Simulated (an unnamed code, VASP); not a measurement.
## Cross-check of MgBr2 between VASP and the unnamed code

Aim: how closely do two programs agree when they are given the same cell, functional and k mesh? The cell is taken from a series of runs on this material, whose earlier steps may have relaxed, scaled, displaced or heated it; both programs get it as it stands.

Method: plane waves, with VASP 6.6.1 beside it; PBE, in the unnamed code.

**1. Starting point**

The cell holds 3 atoms: 2 Br and 1 Mg. Cell: a = 3.884 Å, b = 3.884 Å, c = 18.010 Å, α = 90.0°, β = 90.0°, γ = 60.0°. Vacuum lies along c.

**2. VASP: single point, PBE**

With cell and atoms fixed, the geometry can't cause a difference; cores, projectors, grids and the points listed under the comparison can.

Lines of VASP's logs that name or quote its potential files are left out.

Input file INCAR:

```
PREC = Accurate ; ENCUT = 520
EDIFF = 1E-7 ; ISMEAR = 0
SIGMA = 0.01 ; LREAL = F
LASPH = T ; NELM = 100
ALGO = Normal ; ISIF = 2
LWAVE = F ; LCHARG = F
GGA = PE ; NBANDS = 15
```

Input file POSCAR:

```
MgBr2
1.0
    3.8841867098      0.0000000029      0.0000000000
    1.9420933524      3.3638043652      0.0000000000
    0.0000000000      0.0000000000     18.0100000000
Br Mg
2 1
Direct
    0.6666666667      0.6666666667      0.4163276475
    0.3333333333      0.3333333333      0.5836723525
    0.0000000000      0.0000000000      0.5000000000
```

Input file KPOINTS:

```
Automatic mesh
0
Gamma
  7 7 1
```

The projector-augmented-wave data sets are Br and Mg (PBE family, release 64).

Launch:

```bash
> mpirun -np 1 vasp_std > vasp.out
```

Numbers of over 12 decimals in the logs are rounded to 6 here.

What it wrote:

```text
[banner, memory and clock lines left out]
POSCAR found type information on POSCAR BrMg
 POSCAR found :  2 types and       3 ions
 LDA part: xc-table for (Slater+PW92), standard interpolation
 POSCAR, INCAR and KPOINTS ok, starting setup
 FFT: planning ... GRIDC
 FFT: planning ... GRID_SOFT
 FFT: planning ... GRID
 WAVECAR not read
 entering main loop
N       E                     dE             d eps       ncg     rms          rms(c)
DAV:   1     0.115496668389E+03    0.11550E+03   -0.49510E+03   240   0.754E+02
DAV:   2     0.621303300095E+01   -0.10928E+03   -0.97098E+02   412   0.142E+02
DAV:   3    -0.918907210539E+01   -0.15402E+02   -0.15280E+02   303   0.619E+01
DAV:   4    -0.955136030511E+01   -0.36229E+00   -0.36179E+00   345   0.111E+01
DAV:   5    -0.955571383128E+01   -0.43535E-02   -0.43532E-02   303   0.124E+00    0.370E+00
DAV:   6    -0.934210268325E+01    0.21361E+00   -0.26376E-01   317   0.258E+00    0.236E+00
DAV:   7    -0.931399229440E+01    0.28110E-01   -0.18628E-01   324   0.215E+00    0.781E-01
DAV:   8    -0.931222507523E+01    0.17672E-02   -0.14674E-02   324   0.675E-01    0.629E-02
DAV:   9    -0.931221069797E+01    0.14377E-04   -0.70015E-04   303   0.173E-01    0.536E-02
DAV:  10    -0.931223660408E+01   -0.25906E-04   -0.41375E-05   345   0.376E-02    0.340E-02
DAV:  11    -0.931227220836E+01   -0.35604E-04   -0.22621E-05   275   0.315E-02    0.879E-03
DAV:  12    -0.931228306783E+01   -0.10859E-04   -0.42690E-06   324   0.142E-02    0.514E-03
DAV:  13    -0.931229759581E+01   -0.14528E-04   -0.64685E-07   324   0.428E-03    0.193E-03
DAV:  14    -0.931230681664E+01   -0.92208E-05   -0.30100E-07   317   0.317E-03    0.130E-03
DAV:  15    -0.931231943914E+01   -0.12622E-04   -0.61956E-07   296   0.280E-03    0.102E-03
DAV:  16    -0.931232059666E+01   -0.11575E-05   -0.19964E-08   282   0.671E-04    0.365E-04
DAV:  17    -0.931232234183E+01   -0.17452E-05   -0.26954E-08   233   0.837E-04    0.886E-05
DAV:  18    -0.931232271825E+01   -0.37641E-06   -0.75749E-09   232   0.370E-04    0.111E-04
DAV:  19    -0.931232313952E+01   -0.42128E-06   -0.81896E-09   211   0.289E-04    0.446E-05
DAV:  20    -0.931232321608E+01   -0.76554E-07   -0.14992E-09   232   0.153E-04
   1 F= -.93123232E+01 E0= -.93123232E+01  d E =-.324907E-12
```

Parts of OUTCAR (step 2):

```text
 ion  position               nearest neighbor table
   1  0.667  0.667  0.416-   3 2.70   3 2.70   3 2.70
   2  0.333  0.333  0.584-   3 2.70   3 2.70   3 2.70
   3  0.000  0.000  0.500-   1 2.70   2 2.70   1 2.70   2 2.70   2 2.70   1 2.70

----------------------------------------------------------------------------------------

  volume of cell :     235.3123

  direct lattice vectors                    reciprocal lattice vectors
     3.884186710  0.000000003  0.000000000     0.257454153 -0.148641224  0.000000000
     1.942093352  3.363804365  0.000000000    -0.000000000  0.297282449  0.000000000
     0.000000000  0.000000000 18.010000000     0.000000000  0.000000000  0.055524708

 Following reciprocal coordinates:
            Coordinates               Weight
  0.000000  0.000000  0.000000      1.000000
  0.142857  0.000000  0.000000      6.000000
  0.285714  0.000000  0.000000      6.000000
  0.428571  0.000000  0.000000      6.000000
  0.285714  0.142857  0.000000      6.000000
  0.428571  0.142857  0.000000     12.000000
 -0.428571  0.142857  0.000000      6.000000
 -0.428571  0.285714  0.000000      6.000000
   k-points           NKPTS =      8   k-points in BZ     NKDIM =      8   number of bands    NBANDS=     15
   number of dos      NEDOS =    301   number of ions     NIONS =      3
   total plane-waves  NPLWV = 126000
   dimension x,y,z NGX =    30 NGY =   30 NGZ =  140
   dimension x,y,z NGXF=    60 NGYF=   60 NGZF=  280
   ions per type =               2   1
   NGX,Y,Z   is equivalent  to a cutoff of  12.84, 12.84, 12.92 a.u.
   NGXF,Y,Z  is equivalent  to a cutoff of  25.68, 25.68, 25.85 a.u.
 SYSTEM =  unknown system
   PREC   = accura    normal or accurate (medium, high low for compatibility)
   ISTART =      0    job   : 0-new  1-cont  2-samecut
   ICHARG =      2    charge: 1-file 2-atom 10-const
   ISPIN  =      1    spin polarized calculation?
   LNONCOLLINEAR =      F non collinear calculations
   LSORBIT =      F    spin-orbit coupling
   LASPH  =      T    aspherical Exc in radial PAW
   ENCUT  =  520.0 eV  38.22 Ry    6.18 a.u.   7.22  7.22 33.49*2*pi/ulx,y,z
   NELM   =    100;   NELMIN=  2; NELMDL= -5     # of ELM steps
   EDIFF  = 0.1E-06   stopping-criterion for ELM
   LREAL  =      F    real-space projection
   EDIFFG = 0.1E-05   stopping-criterion for IOM
   NSW    =      0    number of steps for IOM
   IBRION =     -1    ionic relax: 0-MD 1-quasi-New 2-CG
   NFREE  =      0    steps in history (QN), initial steepest desc. (CG)
   ISIF   =      2    stress and relaxation
   ISYM   =      2    0-nonsym 1-usesym 2-fastsym
   POTIM  = 0.5000    time-step for ionic-motion
   TEBEG  =    0.0;   TEEND  =   0.0 temperature during run
   PSTRESS=    0.0 pullay stress
   NELECT =      16.0000    total number of electrons
   NUPDOWN=      -1.0000    fix difference up-down
   EMIN   =  10.00;   EMAX   =-10.00  energy-range for DOS
   EFERMI =   0.00;   METHOD = LEGACY
   ISMEAR =     0;   SIGMA  =   0.01  broadening in eV -4-tet -1-fermi 0-gaus
   EFERMI_NEDOS =   21; number of points for ismear=-14 and -15
   IALGO  =     38    algorithm
   IMIX   =      4    mixing-type and parameters
     AMIX     =   0.40;   BMIX     =  1.00
     AMIX_MAG =   1.60;   BMIX_MAG =  1.00
  volume/ion in A,a.u.               =      78.44       529.32
  Fermi-wavevector in a.u.,A,eV,Ry     =   0.668190  1.262696  6.074700  0.446478
  Thomas-Fermi vector in A             =   1.743026
   LORBIT       =      0    0 simple, 1 ext, 2 COOP (PROOUT), +10 PAW based schemes
   GGA     = PE    functional components
   LHFCALC =     F    Hartree Fock is set to
   AEXX    =    0.0000 exact exchange contribution
[...]
NGX is ok and might be reduce to    30
   NGX = 15   NGY = 15   NGZ = 67

 number of electron      15.9999996 magnetization

 Free energy of the ion-electron system (eV)
  ---------------------------------------------------
  PAW double counting   =       870.98125983     -807.10708855
  entropy T*S    EENTRO =        -0.00000000
  ext. energy  EPLUGINS =         0.00000000
  ---------------------------------------------------
  free energy    TOTEN  =        -9.31232322 eV

  energy without entropy =       -9.31232322  energy(sigma->0) =       -9.31232322

 E-fermi :  -4.8475

 val. band max:       -4.8926875288   @ k =   0.0000   0.0000   0.0000
 cond. band min:      -0.1375591974   @ k =   0.0000   0.0000   0.0000
 fundamental gap:      4.7551283314
 Fermi energy:        -4.8475445316

 k-point     1 :       0.0000    0.0000    0.0000
  band No.  band energies     occupation
      1     -18.3548      2.00000
      2     -17.8636      2.00000
      3      -7.5886      2.00000
      4      -5.2924      2.00000
      5      -5.2064      2.00000
      6      -5.2064      2.00000
      7      -4.8927      2.00000
      8      -4.8927      2.00000
      9      -0.1376      0.00000
     10       1.1204      0.00000
     11       2.2856      0.00000
     12       2.2951      0.00000
     13       3.3793      0.00000
     14       3.9722      0.00000
     15       3.9722      0.00000

 k-point     2 :       0.1429    0.0000    0.0000
  band No.  band energies     occupation
      1     -18.2703      2.00000
      2     -17.8197      2.00000
      3      -7.5175      2.00000
      4      -5.9167      2.00000
      5      -5.4174      2.00000
      6      -5.3817      2.00000
      7      -5.1593      2.00000
      8      -4.9477      2.00000
      9       0.5282      0.00000
     10       1.7651      0.00000
     11       2.4333      0.00000
     12       2.5062      0.00000
     13       3.2309      0.00000
     14       3.9461      0.00000
     15       4.2944      0.00000

 k-point     3 :       0.2857    0.0000    0.0000
  band No.  band energies     occupation
      1     -18.0607      2.00000
      2     -17.7271      2.00000
      3      -7.5505      2.00000
      4      -6.9127      2.00000
      5      -6.0552      2.00000
      6      -5.6985      2.00000
      7      -5.1997      2.00000
      8      -5.1099      2.00000
      9       1.0676      0.00000
     10       1.8549      0.00000
     11       2.7830      0.00000
     12       3.2022      0.00000
     13       3.6979      0.00000
     14       4.1593      0.00000
     15       4.5723      0.00000

------------------------ aborting loop because EDIFF is reached ----------------------------------------

  FORCE on cell =-STRESS in cart. coord.  units (eV):
  Direction    XX          YY          ZZ          XY          YZ          ZX
  --------------------------------------------------------------------------------------
  augment   -11.71532   -11.71533   -11.85525     0.00001     0.00000     0.00000
  -------------------------------------------------------------------------------------
  Total       -0.0826598     -0.0826598     -0.0545325     -0.0000000      0.0000000      0.0000000
  in kB       -0.5628082     -0.5628082     -0.3712971     -0.0000000      0.0000000      0.0000000
  external PRESSURE =      -0.4989712 kB  Pullay stress =       0.0000000 kB

 VOLUME and BASIS-vectors are now :
 -----------------------------------------------------------------------------
  energy-cutoff  :      520.00
  volume of cell :      235.31
      direct lattice vectors                 reciprocal lattice vectors
     3.884186710  0.000000003  0.000000000     0.257454153 -0.148641224  0.000000000
     1.942093352  3.363804365  0.000000000    -0.000000000  0.297282449  0.000000000
     0.000000000  0.000000000 18.010000000     0.000000000  0.000000000  0.055524708

 POSITION                                       TOTAL-FORCE (eV/Angst)
 -----------------------------------------------------------------------------------
      3.88419      2.24254      7.49806         0.000000      0.000000      0.017249
      1.94209      1.12127     10.51194        -0.000000     -0.000000     -0.017249
      0.00000      0.00000      9.00500        -0.000000     -0.000000      0.000000
 -----------------------------------------------------------------------------------
    total drift:                                0.000000      0.000000      0.000000

  FREE ENERGIE OF THE ION-ELECTRON SYSTEM (eV)
  ---------------------------------------------------
  free  energy   TOTEN  =        -9.3123232161 eV

  energy  without entropy=       -9.3123232161  energy(sigma->0) =       -9.31232322

[... 5 further parts left out ...]
```

**3. The unnamed code: single point, PBE**

The unnamed code runs on its default PAW (the set named soft_2) files.

The same cell, functional and mesh now go to the unnamed code, which takes its cutoff from its data sets.

Input file input.yaml:

```yaml
crystal:
  lattice:
    - [3.8841867098, 2.9e-09, 0.0]
    - [1.9420933524, 3.3638043652, 0.0]
    - [0.0, 0.0, 18.01]
  atoms:
    - { symbol: Br, position: [0.6666666667, 0.6666666667, 0.4163276475] }
    - { symbol: Br, position: [0.3333333333, 0.3333333333, 0.5836723525] }
    - { symbol: Mg, position: [0.0, 0.0, 0.5] }
kpoints:
  mp_grid: { grid: [7, 7, 1] }
scf:
  occupations: { method: fixed }
hamiltonian:
  xc: pbe
  pseudopotentials: { kind: paw }
output:
  optics:
    e_range: [0, 15]
    de: 0.05
    sigma: 0.15
    nscf_kmesh: { grid: [18, 18, 1] }
    bands: { spectra_wanted_up_to: 10 }
```

Launch:

```bash
> dft run input.yaml --threads 4 --pin off --max-ram 8192MiB --backend cpu --events-out ev --progress --plain --runs-dir out
```

What it wrote:

```text
Engine: dft, aarch64-unknown-linux-gnu
Pseudopotentials: kind: paw
Pseudopotential: Br, paw, valence charge 7, recommended cutoff 420 eV (normal), Br.paw
Pseudopotential: Mg, paw, valence charge 10, recommended cutoff 420 eV (normal), Mg.paw
Functional definition: PBE
  parameter kappa = 0.804
  parameter beta = 0.066725
  exchange = pbe_x(kappa = kappa, mu = beta*pi^2/3)
  correlation = pbe_c(beta = beta)
Crystal: 3 atoms, lattice volume = 235.312 Å³
Basis set: ecut = 420 eV, 4693 PW (Γ)
Bands: 16, of which v1, the nominal top of the filled ones, is band 12 counted from 1 (11 counted from 0)
Symmetry: 12 space group operations
Space group: P-3m1 (ITA 164), of the structure as read, at distance tolerance 6.2e-5 Å
k-points: 8 of 49
Non-local potential: Br, projectors of the file, l = 0: 2, l = 1: 2, l = 2: 2
Non-local potential: Mg, projectors of the file, l = 0: 3, l = 1: 2, l = 2: 1
PAW form: soft (Blöchl's): semilocal exchange-correlation on the pseudo side does not see the compensation charge
PAW one-centre angular grid: Br, 110 points (default); XC on 64 Gauss nodes
PAW one-centre angular grid: Mg, 110 points (default); XC on 64 Gauss nodes
Initial density: superposition of atomic densities (neutral atoms: chi_scale 0, normalization atom), corrected by the library's trained network
Initial wavefunctions: pseudopotential atomic-orbital guess
Functional: x = pbe(κ = 0.804, μ = 0.219515), c = pbe(β = 0.066725)
SCF iter   1: F=—  HF=-7494.686300 eV  |F-HF|=—  |Δ(HF+E_count)|=         —  Δρ=4.45e-4  dr2=5.49e-4  ethr=1.77e-3  ⟨swp⟩=6.6  Hψ=750  notcnv=0  defer=15
preconditioner: auto → none  [insulator: Δε(μ)=4.760 eV  Ē_g=11.514 eV  n_scr=10 (ndim 8)  ℏωp=9.7 eV  f_vac=0.634  ε∞_Penn≈1.7]
SCF iter   2: F=—  HF=-7494.686359 eV  |F-HF|=—  |Δ(HF+E_count)|=   5.96e-5  Δρ=1.61e-4  dr2=3.21e-5  ethr=2.29e-6  ⟨swp⟩=4.0  Hψ=348  notcnv=0  defer=16
SCF iter   3: F=—  HF=-7494.686478 eV  |F-HF|=—  |Δ(HF+E_count)|=   1.18e-4  Δρ=5.78e-5  dr2=3.58e-6  ethr=1.34e-7  ⟨swp⟩=2.5  Hψ=203  notcnv=0  defer=16
SCF iter   4: F=—  HF=-7494.686507 eV  |F-HF|=—  |Δ(HF+E_count)|=   2.95e-5  Δρ=7.96e-6  dr2=4.72e-7  ethr=1.49e-8  ⟨swp⟩=2.2  Hψ=208  notcnv=0  defer=16
SCF iter   5: F=—  HF=-7494.686489 eV  |F-HF|=—  |Δ(HF+E_count)|=   1.81e-5  Δρ=3.20e-6  dr2=2.49e-8  ethr=1.97e-9  ⟨swp⟩=2.0  Hψ=173  notcnv=0  defer=16
SCF iter   6: F=—  HF=-7494.686489 eV  |F-HF|=—  |Δ(HF+E_count)|=   1.83e-8  Δρ=4.68e-7  dr2=3.63e-10  ethr=1.04e-10  ⟨swp⟩=2.1  Hψ=194  notcnv=0  defer=16
SCF iter   7: F=—  HF=-7494.686489 eV  |F-HF|=—  |Δ(HF+E_count)|=  7.75e-10  Δρ=1.12e-7  dr2=1.99e-11  ethr=1.51e-12  ⟨swp⟩=2.4  Hψ=232  notcnv=0  defer=16
SCF iter   8: F=-7494.686489 eV  HF=-7494.686489 eV  |F-HF|=5.46e-12  |Δ(HF+E_count)|=  7.82e-11  Δρ=1.47e-8  dr2=7.08e-13  ethr=1.00e-12  ⟨swp⟩=11.4  Hψ=704  notcnv=0
SCF 1 converged in 8 iterations: F = -7494.686489 eV  dr2 = 7.08e-13
  greatest PAW one-centre occupation: 1.000 electrons in one spin orbital (limit 2), on the Mg atom at site 2 (counted from 0), in its partial waves of l = 0
NSCF: frozen V_eff on 37 k-points
NSCF: frozen V_eff on 1 k-points
[...]
output.optics: what the bands over the 33 summed would add to eps1, eps2 and the energy-loss function is held between a lower and an upper bound (8 Lanczos steps). eps1, eps2 and their loss function (loss_summed_bands) are given on every row as the summed bands alone make them. Along an axis, on a row where the two bounds hold the loss function to about 1 % of the greater of itself and 0.5 % of |1/eps|, its cell (loss_completed) is given, with the completed eps1 and eps2 that it is formed of (a cell that is left empty reads nan in the table and null in the record). The two bounds hold it so along every axis on 202 of the 291 rows up to 14.500 eV; [rest of the remark cut]
SCF converged after 8 iterations
Free energy (F): -7494.686489 eV
Harris-Foulkes:  -7494.686489 eV  (|F-HF|=5.46e-12)
Internal energy: -7494.686489 eV  (E = F + TS)
E sigma→0 (E₀):  -7494.686489 eV
Fermi energy:    -4.053385 eV
--- Per-component energies (eV) ---
  E_band       = -559.088056
  E_kinetic    = 343.233431
  E_local      = -8947.471566  (includes V_loc(G=0)·N_el)
  E_nonlocal   = 235.966102
  E_hartree    = 4053.356930
  E_xc         = -558.417957
  E_vxc        = -245.074915  (∫ρ·V_xc dr)
  E_paw        = -4786.294033  (= ΣΔE_a)
  E_vpaw       = -52.455003  (= ΣTr[D̂ρ^β])
  E_aug_tail   = -0.000006  (compensation charges beyond the density's cutoff)
  E_ewald      = 2164.940610
  E_smearing   = -0.000000  (= −TS)
  E_closure    = 0.000000  (closes the sum)
  Σ components = -7494.686489   (vs F -7494.686489, Δ=0.00e0)
--- Band table (eV; the first three rows and the last of 8) ---
  k-point 0: bands = [... 8 lower, -4.3681, -4.3681, -4.0534, -4.0534, 0.7111, 1.9663, 3.1144, 3.1317]
  k-point 1: bands = [... 8 lower, -4.5783, -4.5425, -4.3199, -4.1088, 1.3774, 2.6103, 3.2684, 3.3441]
  k-point 2: bands = [... 8 lower, -5.2158, -4.8582, -4.3604, -4.2714, 1.9216, 2.6990, 3.6218, 4.0392]
  k-point 7: bands = [... 8 lower, -6.0857, -5.4700, -4.7373, -4.4763, 2.2793, 3.9280, 4.2112, 5.1510]
```

The job ended after 11 s (4 threads of Arm Neoverse V2, shared host; peak memory 0.92 GiB).

The column dr2 measures how far the density is from self-consistency, as an energy; F and HF (Harris–Foulkes) agree once it is small.

**4. Comparison**

Known differences besides the potentials themselves: fixed occupations in the unnamed code, narrow Gaussian smearing in VASP; the data sets hold 24 valence electrons in the unnamed code (on its default PAW (the set named soft_2) files) and 16 in VASP; the cutoff is 420 eV in the unnamed code and 520 eV in VASP. Total energies have different zeros and are not compared.

Both answers:

```csv
quantity,unnamed code,VASP,difference
gap on the k mesh (eV),4.764,4.755,+0.009
```

A gap on the mesh is an upper bound, since the band edges may lie between its points. Where the cell holds vacuum, a pressure given here is an average over it and none of the material.

**5. Outcome**

* difference in gap on the k mesh (single point, PBE): 0.0094 eV

**Reading.** The difference in gap on the k mesh is 0.0094 eV (single point, PBE), within the 0.08 eV picked in this series as the mark of a large difference. The data sets hold unlike numbers of valence electrons (24 in the unnamed code and 16 in VASP), so part of the differences may come from the potentials. Such differences can come from data sets, numerical settings and the points named under the comparisons, not from the functional's error against experiment.

[Lines on the potential files, build, host, timing and source positions are cut from VASP's logs without a mark.]

[Logs are printed without paths, hosts, clocks, repeated set-up lines and the standing remarks that a program may print on its own settings, such as how far it seeks lower states.]

[Hosts, paths, dates, database ids (printed as entryN), source tags and the programs' standing remarks are cut or masked in the printed files.]

[VASP runs that did not converge can be left out without a line of their own.]
